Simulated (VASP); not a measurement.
# FeO: Mössbauer parameters, by functional and GGA

FeO, R-3m (no. 166), 2 atoms in the cell.

| Functional | GGA | LASPH | Quadrupole splitting of the first site (mm/s) | Contact field of the first site (T) | Time (s) |
|---|---|---|---|---|---|
| LDA | CA | T | 0.03 | -14.8 | 38 |
| PBE | PE | T | 0.03 | -18.0 | 40 |
| PBEsol | PS | T | 0.02 | -17.8 | 42 |
| RPBE | RP | T | 0.03 | -17.8 | 42 |
| r2SCAN | default | T | 0.01 | -20.9 | 134 |
| SCAN | default | T | -0.07 | -19.2 | 338 |
| TPSS | default | T | 0.02 | -17.4 | 171 |
| PBE | PE | F | 0.04 | -18.0 | 53 |

Limits: The run is of the ferromagnetic state, which has no gap here; the crystal's own order and gap may differ; these potentials hold the 3s shell of Fe in the core; contact fields change markedly between the two kinds.

## Input of the first row

INCAR:
```
GGA = CA ; PREC = Accurate
ENCUT = 600 ; EDIFF = 1E-7
LREAL = F ; LASPH = T
ALGO = Normal ; NELM = 120
LWAVE = F ; LCHARG = F
ISMEAR = 0 ; SIGMA = 0.02
ISPIN = 2 ; MAGMOM = 3 0
LORBIT = 11 ; LMAXMIX = 4
KPAR = 2 ; LEFG = T
QUAD_EFG = 160 -25.58 ; LHYPERFINE = T
NGYROMAG = 1.3789 -5.7742
```

KPOINTS:
```
k-points
0
Gamma
  10 10 10
```

POSCAR:
```
FeO
1.0
    1.5188209023      0.8768916568      2.5195772846
   -1.5188209023      0.8768916568      2.5195772846
    0.0000000000     -1.7537833136      2.5195772846
Fe O
1 1
Direct
    0.0000000000      0.0000000000      0.0000000000
    0.5000000000      0.5000000000      0.5000000000
```

Commands:
```
cat potpaw_LDA.64/Fe/POTCAR potpaw_LDA.64/O/POTCAR > POTCAR
mpirun -np 2 vasp_std > vasp.out
```

Changes of the last row against the first:
```
- GGA = CA
- LASPH = True
+ GGA = PE
+ LASPH = False
- cat potpaw_LDA.64/Fe/POTCAR potpaw_LDA.64/O/POTCAR > POTCAR
+ cat potpaw_PBE.64/Fe/POTCAR potpaw_PBE.64/O/POTCAR > POTCAR
```

VASP 6.6.1 took 38 s on 2 cores (Intel Xeon 6975P-C (Granite Rapids)), a shared host.
